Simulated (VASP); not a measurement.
# A VASP study of TaS2 (PBEsol): structure first, properties next, part 2 of 4

Aim: relax TaS2 with PBEsol, compute its properties on that cell and hold them against experiment. The start is a cell from a database of measured crystal structures.

VASP 6.6.1; PBEsol; plane waves and PAW (Ta_pv, S).

Still holding for the runs below: This run has no spin polarisation. Its electron count is odd, so without a moment it is a metal by construction. The k-mesh is coarse for a metal.

So far. Step 2 (Relaxing cell and atoms (PBEsol)): It ends with forces under 0.001 eV/Å and a pressure of -0.02 GPa. The volume lies -0.5 % from that of the database's start, which holds the thermal and zero-point expansion of its experiment.

**3. Single point with fields (PBEsol)**

The relaxed cell gets a fresh self-consistent run, on a basis set for its own volume, to fix the density and to check the remaining stress.

The input, INCAR:

```
SYSTEM = TaS2
PREC = Accurate
ENCUT = 400
EDIFF = 1E-06
NELM = 100
ISMEAR = 0
SIGMA = 0.05
LREAL = .FALSE.
ALGO = Normal
GGA = PS
NBANDS = 17
LASPH = .TRUE.
LORBIT = 11
LWAVE = .FALSE.
LCHARG = .TRUE.
ISIF = 2
LELF = .TRUE.
LVHAR = .TRUE.
```

The input, POSCAR:

```
TaS2
1.0
    3.3200823128      0.0000000000      0.0000000000
   -1.6600411564      2.8752756255      0.0000000000
    0.0000000000      0.0000000000      5.9360998894
Ta S
1 2
Direct
    0.0000000000      0.0000000000      0.0000000000
    0.3333333333      0.6666666667      0.2595803480
    0.6666666667      0.3333333333      0.7404196520
```

The input, KPOINTS:

```
Automatic mesh
0
Gamma
9 9 5
0 0 0
```

The projector-augmented-wave data sets are Ta_pv and S (PBE family, release 64).

Launch:

```bash
$ mpirun -np 2 vasp_std
```

Log:

```text
[banner, memory and clock lines left out]
running    2 mpi-ranks, on    1 nodes
 distrk:  each k-point on    2 cores,    1 groups
 distr:  one band on    1 cores,    2 groups

 POSCAR found type information on POSCAR TaS
 POSCAR found :  2 types and       3 ions
 [... a notice as in an earlier step ...]

 LDA part: xc-table for (Slater+PW92), standard interpolation
|                                                                             |
|           W    W    AA    RRRRR   N    N  II  N    N   GGGG   !!!           |
|           W    W   A  A   R    R  NN   N  II  NN   N  G    G  !!!           |
|           W    W  A    A  R    R  N N  N  II  N N  N  G       !!!           |
|           W WW W  AAAAAA  RRRRR   N  N N  II  N  N N  G  GGG   !            |
|           WW  WW  A    A  R   R   N   NN  II  N   NN  G    G                |
|           W    W  A    A  R    R  N    N  II  N    N   GGGG   !!!           |
|                                                                             |
|     The number of bands has been changed from the values supplied in        |
|     The orbitals not found in the WAVECAR file will be initialized with     |
|     random numbers, which is usually adequate. For correlated               |
|     calculations, however, you should redo the groundstate calculation.     |
|     I found NBANDS = 17. Now, NBANDS = 18.                                  |
|                                                                             |

 POSCAR, INCAR and KPOINTS ok, starting setup
 FFT: planning ... GRIDC
 FFT: planning ... GRID_SOFT
 FFT: planning ... GRID
 WAVECAR not read
 entering main loop
       N       E                     dE             d eps       ncg     rms          rms(c)
DAV:   1     0.126852284166E+03    0.12685E+03   -0.10063E+04  1800   0.942E+02
DAV:   2    -0.206411203878E+02   -0.14749E+03   -0.14436E+03  2330   0.260E+02
DAV:   3    -0.259695111734E+02   -0.53284E+01   -0.52946E+01  2368   0.487E+01
DAV:   4    -0.260254639179E+02   -0.55953E-01   -0.55916E-01  2362   0.547E+00
DAV:   5    -0.260263587788E+02   -0.89486E-03   -0.89480E-03  2204   0.668E-01    0.200E+01
DAV:   6    -0.247173562445E+02    0.13090E+01   -0.52630E+00  2046   0.140E+01    0.102E+01
DAV:   7    -0.245933540742E+02    0.12400E+00   -0.77375E-01  1964   0.486E+00    0.428E+00
DAV:   8    -0.245748273568E+02    0.18527E-01   -0.15874E-01  2230   0.245E+00    0.105E+00
DAV:   9    -0.245720273926E+02    0.28000E-02   -0.70333E-03  2220   0.609E-01    0.486E-01
DAV:  10    -0.245716460486E+02    0.38134E-03   -0.33888E-03  2062   0.358E-01    0.867E-02
DAV:  11    -0.245716592897E+02   -0.13241E-04   -0.37043E-04  1912   0.111E-01    0.342E-02
DAV:  12    -0.245716684972E+02   -0.92075E-05   -0.32045E-05  2104   0.408E-02    0.144E-02
DAV:  13    -0.245716689333E+02   -0.43602E-06   -0.10418E-05  2178   0.209E-02    0.417E-03
DAV:  14    -0.245716689713E+02   -0.38052E-07   -0.97063E-07  1068   0.657E-03
   1 F= -.24571669E+02 E0= -.24570248E+02  d E =-.284201E-02
```

It took 8.6 s on 2 MPI ranks of Intel Xeon 6975P-C (Granite Rapids), shared host; peak memory 0.27 GiB; 14 s of CPU time.

From OUTCAR (step 3):

```text
  LATTYP: Found a hexagonal cell.
 ALAT       =     3.3200823128
 C/A-ratio  =     1.7879375660

The static configuration has the point symmetry D_3d.

 Found     50 irreducible k-points:

   k-points           NKPTS =     50   k-points in BZ     NKDIM =     50   number of bands    NBANDS=     18

   ENCUT  =  400.0 eV  29.40 Ry    5.42 a.u.   5.41  5.41  9.68*2*pi/ulx,y,z

   NELECT =      23.0000    total number of electrons

 E-fermi :   5.5251

 k-point     1 :       0.0000    0.0000    0.0000
  band No.  band energies     occupation
    ...
      8       1.8085      2.00000
      9       4.2951      2.00000
     10       5.0610      2.00000
     11       5.0610      2.00000
     12       5.5080      1.37258
     13       5.7767      0.00000
     14       5.7767      0.00000
     15       9.4458      0.00000
     16       9.4458      0.00000
     17      10.9440      0.00000
    ...

 k-point     2 :       0.1111    0.0000    0.0000
  band No.  band energies     occupation
    ...
      8       1.9023      2.00000
      9       3.7272      2.00000
     10       4.3873      2.00000
     11       4.3894      2.00000
     12       5.4817      1.78049
     13       6.2410      0.00000
     14       6.4496      0.00000
     15       9.2013      0.00000
     16       9.4731      0.00000
     17      11.7180      0.00000
    ...

  Total       -0.0172603     -0.0172603      0.0043581      0.0000000      0.0000000     -0.0000000
  in kB       -0.4880117     -0.4880117      0.1232197      0.0000000      0.0000000     -0.0000000
  external PRESSURE =      -0.2842679 kB  Pullay stress =       0.0000000 kB

  energy-cutoff  :      400.00
  volume of cell :       56.67
      direct lattice vectors                 reciprocal lattice vectors
     3.320082313  0.000000000  0.000000000     0.301197352  0.173896372  0.000000000
    -1.660041156  2.875275626  0.000000000     0.000000000  0.347792744  0.000000000
     0.000000000  0.000000000  5.936099889     0.000000000  0.000000000  0.168460777

 POSITION                                       TOTAL-FORCE (eV/Angst)
 -----------------------------------------------------------------------------------
      0.00000      0.00000      0.00000         0.000000     -0.000000      0.000000
     -0.00000      1.91685      1.54089        -0.000000      0.000000     -0.000067
      1.66004      0.95843      4.39521         0.000000     -0.000000      0.000067
 -----------------------------------------------------------------------------------
    total drift:                                0.000000     -0.000000      0.000000

  FREE ENERGIE OF THE ION-ELECTRON SYSTEM (eV)
  ---------------------------------------------------
  free  energy   TOTEN  =       -24.5716689713 eV

  energy  without entropy=      -24.5688269617  energy(sigma->0) =      -24.57024797

 total charge
# of ion       s       p       d       tot
------------------------------------------
    1        0.307   6.223   2.309   8.840
    2        1.350   2.357   0.000   3.707
    3        1.350   2.357   0.000   3.707
--------------------------------------------------
tot          3.007  10.937   2.309  16.253

[... 2 parts as in an earlier step ...]

[... 7 further parts left out ...]
```

Numbers from this step:

| Item | Value |
| --- | --- |
| SCF cycles | 14 |
| bands | 18 |
| pressure | -0.02843 GPa |

Valence electrons inside each PAW sphere by angular momentum. Sphere charges, by row:

```csv
atom,s (e),p (e),d (e),tot (e)
Ta1,0.307,6.223,2.309,8.84
S2,1.35,2.357,0,3.707
S3,1.35,2.357,0,3.707
```

Valence density in the ac plane at fractional y = 0.000, with atoms of Ta within 0.2 Å of it. It is the smooth field of the valence electrons, not physical close to the nuclei.

Ten even steps from '0' (0.0 e/Å³) to '9' (4.4 e/Å³):
```
99752100000012579
87642100000012467
55421000000001245
22210000000000122
11000000000000001
00000001111000000
00000001111000000
00000001111000000
00000000110000000
00000000000000000
00000000000000000
00000000000000000
00000000000000000
00000000000000000
00000000000000000
00000000000000000
00000000000000000
00000000000000000
00000000000000000
00000000000000000
00000000110000000
00000001111000000
00000001111000000
00000001111000000
11000000000000001
22210000000000122
55421000000001245
87642100000012467
99752100000012579
99853100000013589
```
Columns run along a (3.3 Å), rows up along c (5.9 Å). Atoms in or near the plane, at fractional coordinates: Ta at (0.00, 0.00).

ELF in the ac plane at fractional y = 0.000, with atoms of Ta within 0.2 Å of it. It is the smooth field of the valence electrons, not physical close to the nuclei.

Ten even steps from '_' (0.00) to '@' (0.78):
```
____::==++--..::----::..--++==::__
..::==++==::::--++++--::::==++==::
====++++--::--++****++--::--++++==
++++==------++##%%%%##++------==++
----::::--++%%%%@@@@%%%%++--::::--
....::--++##@@@@@@@@@@@@##++--::..
....::==**%%@@@@@@@@@@@@%%**==::..
..::::==**%%@@@@@@@@@@@@%%**==::::
....::--**%%@@@@@@@@@@@@%%**--::..
......--++##%%@@@@@@@@%%##++--....
____..::--**##%%@@@@%%##**--::..__
______..::==++########++==::..____
________....::--====--::....______
______________........____________
__________________________________
______________........____________
________....::--====--::....______
______..::==++########++==::..____
____..::--**##%%@@@@%%##**--::..__
......--++##%%@@@@@@@@%%##++--....
....::--**%%@@@@@@@@@@@@%%**--::..
..::::==**%%@@@@@@@@@@@@%%**==::::
....::==**%%@@@@@@@@@@@@%%**==::..
....::--++##@@@@@@@@@@@@##++--::..
----::::--++%%%%@@@@%%%%++--::::--
++++==------++##%%%%##++------==++
====++++--::--++****++--::--++++==
..::==++==::::--++++--::::==++==::
____::==++--..::----::..--++==::__
____..==++--..::----::..--++==..__
```
Columns run along a (3.3 Å), rows up along c (5.9 Å). Atoms in or near the plane, at fractional coordinates: Ta at (0.00, 0.00).

Electrostatic potential energy in the ac plane at fractional y = 0.000, with atoms of Ta within 0.2 Å of it. With pseudopotentials it is smooth inside the atoms' cores, unlike the true potential.

Values in eV, 24 rows by 14 columns, each cell a mean:
```
-23 -23 -21 -17 -12  -6  -1   0  -2  -7 -13 -18 -22 -23
-22 -21 -18 -15 -10  -4  -1   0  -1  -5 -11 -15 -19 -21
-18 -17 -14 -11  -6  -2  -1   0  -1  -3  -7 -12 -15 -17
-13 -12 -10  -6  -3  -2  -2  -2  -2  -2  -4  -7 -10 -12
 -5  -4  -3  -2  -1  -2  -3  -4  -3  -2  -1  -2  -3  -4
  0   0   1   1   0  -3  -4  -4  -4  -2   0   1   1   0
  2   2   2   2   0  -2  -4  -4  -3  -2   1   2   2   3
  4   4   3   3   1  -1  -2  -3  -2   0   2   3   3   4
  4   4   4   4   3   2   1   0   1   2   3   4   4   4
  5   5   4   4   4   3   3   2   3   3   4   4   5   5
  5   5   5   5   4   4   4   4   4   4   4   5   5   5
  5   5   5   5   4   4   4   4   4   4   5   5   5   5
  5   5   5   5   4   4   4   4   4   4   4   5   5   5
  5   5   5   4   4   3   3   3   3   3   4   4   5   5
  4   4   4   4   3   2   1   1   1   2   3   4   4   4
  4   4   4   3   2   0  -1  -2  -1   0   2   3   4   4
  3   3   3   2   0  -2  -3  -4  -3  -1   1   2   3   3
  0   1   1   1  -1  -2  -4  -5  -4  -2   0   1   1   1
 -4  -3  -2  -1  -1  -3  -3  -4  -3  -2  -1  -1  -2  -4
-11 -10  -8  -5  -3  -2  -2  -2  -2  -2  -3  -5  -8 -10
-17 -16 -14 -11  -6  -2  -1  -1  -1  -3  -7 -11 -14 -16
-21 -20 -18 -14  -9  -4  -1   0  -1  -5 -10 -15 -18 -21
-23 -23 -21 -17 -12  -5  -1   0  -2  -7 -13 -17 -21 -23
-23 -23 -22 -18 -13  -6  -2  -1  -2  -8 -14 -19 -22 -23
```
Columns run along a (3.3 Å; values clipped at the 3rd and 97th percentile), rows up along c (5.9 Å). Atoms in or near the plane, at fractional coordinates: Ta at (0.00, 0.00).

In this run the pressure is -0.03 GPa, small enough to go on.

**4. Bands along the symmetry lines (PBEsol)**

Levels along the symmetry lines show where the bands peak and cross; KPOINTS_OPT computes them in the converged potential.

The input, INCAR:

```
SYSTEM = TaS2
PREC = Accurate
ENCUT = 400
EDIFF = 1E-06
NELM = 100
ISMEAR = 0
SIGMA = 0.05
LREAL = .FALSE.
ALGO = Normal
GGA = PS
NBANDS = 24
LASPH = .TRUE.
LORBIT = 11
LWAVE = .FALSE.
LCHARG = .FALSE.
KPAR = 2
```

POSCAR is that of step 3.

KPOINTS is that of step 3.

The input, KPOINTS_OPT:

```
Line mode
16
Line-mode
Reciprocal
  0.00000000   0.00000000   0.00000000 GAMMA
  0.50000000   0.00000000   0.00000000 M

  0.50000000   0.00000000   0.00000000 M
  0.33333333   0.33333333   0.00000000 K

  0.33333333   0.33333333   0.00000000 K
  0.00000000   0.00000000   0.00000000 GAMMA

  0.00000000   0.00000000   0.00000000 GAMMA
  0.00000000   0.00000000   0.50000000 A

  0.00000000   0.00000000   0.50000000 A
  0.50000000   0.00000000   0.50000000 L

  0.50000000   0.00000000   0.50000000 L
  0.33333333   0.33333333   0.50000000 H

  0.33333333   0.33333333   0.50000000 H
  0.00000000   0.00000000   0.50000000 A

  0.50000000   0.00000000   0.50000000 L
  0.50000000   0.00000000   0.00000000 M

  0.33333333   0.33333333   0.00000000 K
  0.33333333   0.33333333   0.50000000 H
```

Launch:

```bash
$ mpirun -np 2 vasp_std
```

Log:

```text
[banner, memory and clock lines left out]
running    2 mpi-ranks, on    1 nodes
 distrk:  each k-point on    1 cores,    2 groups
 distr:  one band on    1 cores,    1 groups

 POSCAR found type information on POSCAR TaS
 POSCAR found :  2 types and       3 ions
 [... a notice as in an earlier step ...]

 LDA part: xc-table for (Slater+PW92), standard interpolation
 POSCAR, INCAR and KPOINTS ok, starting setup
 FFT: planning ... GRIDC
 FFT: planning ... GRID_SOFT
 FFT: planning ... GRID
 WAVECAR not read
 entering main loop
       N       E                     dE             d eps       ncg     rms          rms(c)
DAV:   1     0.134467963561E+03    0.13447E+03   -0.94256E+03  2400   0.706E+02
DAV:   2    -0.198069970511E+02   -0.15427E+03   -0.14840E+03  2920   0.221E+02
DAV:   3    -0.259648472317E+02   -0.61579E+01   -0.61150E+01  3128   0.431E+01
DAV:   4    -0.260254747251E+02   -0.60627E-01   -0.60618E-01  2856   0.474E+00
DAV:   5    -0.260263636019E+02   -0.88888E-03   -0.88886E-03  3240   0.566E-01    0.200E+01
DAV:   6    -0.247163552889E+02    0.13100E+01   -0.39500E+00  2848   0.105E+01    0.100E+01
DAV:   7    -0.245929351269E+02    0.12342E+00   -0.50724E-01  2576   0.369E+00    0.438E+00
DAV:   8    -0.245754200374E+02    0.17515E-01   -0.15748E-01  3184   0.196E+00    0.101E+00
DAV:   9    -0.245716284292E+02    0.37916E-02   -0.10396E-02  2768   0.604E-01    0.329E-01
DAV:  10    -0.245716701208E+02   -0.41692E-04   -0.18197E-03  3088   0.205E-01    0.112E-01
DAV:  11    -0.245716555935E+02    0.14527E-04   -0.19729E-04  2648   0.710E-02    0.372E-02
DAV:  12    -0.245716685902E+02   -0.12997E-04   -0.14381E-05  3064   0.239E-02    0.116E-02
DAV:  13    -0.245716689566E+02   -0.36639E-06   -0.32520E-06  2936   0.990E-03
   1 F= -.24571669E+02 E0= -.24570248E+02  d E =-.284205E-02
 Start KPOINTS_OPT (optional k-point list driver)
k-point batch [1-50\144]
       N       E                     dE             ncg
DAV:   1    -0.165067046967E+04   -0.25756E+05     2408
DAV:   2    -0.900783464780E+04   -0.73572E+04     2976
DAV:   3    -0.927585745528E+04   -0.26802E+03     3064
DAV:   4    -0.927849898525E+04   -0.26415E+01     2864
DAV:   5    -0.927854131972E+04   -0.42334E-01     3184
DAV:   6    -0.927854229986E+04   -0.98014E-03     2912
DAV:   7    -0.927854232824E+04   -0.28376E-04     3184
DAV:   8    -0.927854232905E+04   -0.80667E-06     2152
[...]
k-point batch [101-144\144]
       N       E                     dE             ncg
DAV:   1     0.334508085471E+04   -0.30590E+05     2112
DAV:   2    -0.317536304823E+04   -0.65204E+04     2640
DAV:   3    -0.341363575953E+04   -0.23827E+03     2736
DAV:   4    -0.341591985430E+04   -0.22841E+01     2448
DAV:   5    -0.341595503821E+04   -0.35184E-01     2888
DAV:   6    -0.341595578748E+04   -0.74927E-03     2488
DAV:   7    -0.341595580869E+04   -0.21209E-04     2848
DAV:   8    -0.341595580927E+04   -0.57512E-06     1848
```

Elapsed: 22 s, on 2 MPI ranks; peak memory 0.38 GiB; 37 s of CPU time.

OUTCAR, selected parts (step 4):

```text
The static configuration has the point symmetry D_3d.

 Found     50 irreducible k-points:

   k-points           NKPTS =     50   k-points in BZ     NKDIM =     50   number of bands    NBANDS=     24

   NELECT =      23.0000    total number of electrons

 E-fermi :   5.5250

 k-point     1 :       0.0000    0.0000    0.0000
  band No.  band energies     occupation
    ...
      8       1.8083      2.00000
      9       4.2951      2.00000
     10       5.0610      2.00000
     11       5.0610      2.00000
     12       5.5078      1.37303
     13       5.7765      0.00000
     14       5.7765      0.00000
     15       9.4458      0.00000
     16       9.4458      0.00000
     17      10.9439      0.00000
    ...

 k-point     2 :       0.1111    0.0000    0.0000
  band No.  band energies     occupation
    ...
      8       1.9022      2.00000
      9       3.7272      2.00000
     10       4.3873      2.00000
     11       4.3893      2.00000
     12       5.4815      1.78088
     13       6.2409      0.00000
     14       6.4494      0.00000
     15       9.2012      0.00000
     16       9.4731      0.00000
     17      11.7178      0.00000
    ...

  Total       -0.0184826     -0.0184826      0.0067741      0.0000000      0.0000000      0.0000000
  in kB       -0.5225684     -0.5225684      0.1915295      0.0000000      0.0000000      0.0000000
  external PRESSURE =      -0.2845358 kB  Pullay stress =       0.0000000 kB

 POSITION                                       TOTAL-FORCE (eV/Angst)
 -----------------------------------------------------------------------------------
      0.00000      0.00000      0.00000         0.000000      0.000000      0.000000
     -0.00000      1.91685      1.54089        -0.000000      0.000000     -0.000036
      1.66004      0.95843      4.39521        -0.000000     -0.000000      0.000036
 -----------------------------------------------------------------------------------
    total drift:                               -0.000000     -0.000000      0.000000

  FREE ENERGIE OF THE ION-ELECTRON SYSTEM (eV)
  ---------------------------------------------------
  free  energy   TOTEN  =       -24.5716689566 eV

  energy  without entropy=      -24.5688269065  energy(sigma->0) =      -24.57024793

 total charge
# of ion       s       p       d       tot
------------------------------------------
    1        0.307   6.224   2.310   8.840
    2        1.350   2.357   0.000   3.707
    3        1.350   2.357   0.000   3.707
--------------------------------------------------
tot          3.007  10.937   2.310  16.253

[... 7 parts as in an earlier step ...]

[... 5 further parts left out ...]
```

Spin-orbit coupling is off here; with elements this heavy it splits and shifts levels by tenths of an eV or more.

Numbers from this step:

- SCF cycles: 13
- bands: 24
- pressure: -0.02845 GPa

Electronic bands along the path, in eV, zero at the Fermi level; # counts the bands kept:

```csv
point,#3,#4,#5,#6,#7,#8,#9,#10
Γ,-3.72,-1.23,-0.46,-0.46,-0.02,0.25,0.25,3.92
0.47 of the way,-3.86,-3.47,-1.82,-1.65,-0.43,1.38,1.66,4.25
M,-4.43,-3.71,-3.41,-1.97,-0.90,2.75,3.34,4.27
0.47 of the way,-4.20,-3.77,-3.58,-3.07,0.38,2.50,2.88,4.17
K,-5.34,-3.69,-3.69,-3.12,1.59,2.13,2.13,4.12
0.47 of the way,-4.77,-3.43,-3.25,-1.94,0.22,1.24,2.53,3.54
Γ,-3.72,-1.23,-0.46,-0.46,-0.02,0.25,0.25,3.92
0.47 of the way,-3.70,-2.41,-0.54,-0.54,0.24,0.24,0.69,4.11
A,-3.68,-3.68,-0.63,-0.63,0.22,0.22,1.09,4.36
0.47 of the way,-3.75,-3.50,-2.41,-1.79,-0.29,1.77,2.13,3.60
L,-4.35,-3.86,-2.11,-1.64,-1.38,2.75,3.34,4.31
0.53 of the way,-4.25,-3.97,-3.37,-2.61,-0.08,2.19,2.67,4.02
H,-5.27,-3.79,-3.47,-3.47,1.34,1.34,1.65,5.25
0.53 of the way,-4.14,-3.08,-3.02,-2.19,0.60,0.77,2.72,3.57
A,-3.68,-3.68,-0.63,-0.63,0.22,0.22,1.09,4.36
jump to L,-4.35,-3.86,-2.11,-1.64,-1.38,2.75,3.34,4.31
0.47 of the way,-4.23,-3.80,-2.78,-1.79,-1.06,2.75,3.33,4.22
M,-4.43,-3.71,-3.41,-1.97,-0.90,2.75,3.34,4.27
jump to K,-5.34,-3.69,-3.69,-3.12,1.59,2.13,2.13,4.12
0.47 of the way,-5.36,-3.60,-3.60,-3.40,1.62,1.73,1.73,4.65
H,-5.27,-3.79,-3.47,-3.47,1.34,1.34,1.65,5.25
```

Of the projections kept (Ta, S), the largest for each band there; the rest of the weight can lie on other orbitals:

```csv
point,#3,#4,#5,#6,#7,#8,#9,#10
Γ,Ta 0.55,S 0.97,S 0.98,S 0.98,Ta 0.85,Ta 0.97,Ta 0.97,Ta 0.54
M,S 0.54,S 0.53,S 0.88,S 0.92,Ta 0.70,Ta 1.00,Ta 0.94,Ta 0.93
K,S 0.64,S 0.69,S 0.69,S 0.87,Ta 0.97,Ta 0.70,Ta 0.70,Ta 0.86
Γ,Ta 0.55,S 0.97,S 0.98,S 0.98,Ta 0.85,Ta 0.97,Ta 0.97,Ta 0.54
A,Ta 0.56,Ta 0.56,S 0.98,S 0.98,Ta 0.97,Ta 0.97,Ta 0.71,Ta 0.52
L,S 0.60,S 0.55,S 0.91,S 0.92,Ta 0.82,Ta 1.00,Ta 0.94,S 0.57
```

There is no gap at this level.

(Part 2 of 4 ends here.)

[Lines on the potential files, build, host, timing and source positions are cut from VASP's logs without a mark.]

[Logs are printed without paths, hosts, clocks, repeated set-up lines and the standing remarks that a program may print on its own settings, such as how far it seeks lower states.]

[Hosts, paths, dates, database ids (printed as entryN), source tags and the programs' standing remarks are cut or masked in the printed files.]

[A measured line is paired with the nearest computed mode of its activity, which favours agreement.]

[In band tables of VASP the shares of atoms and orbitals are scaled to a sum of 1 inside the atoms' spheres.]
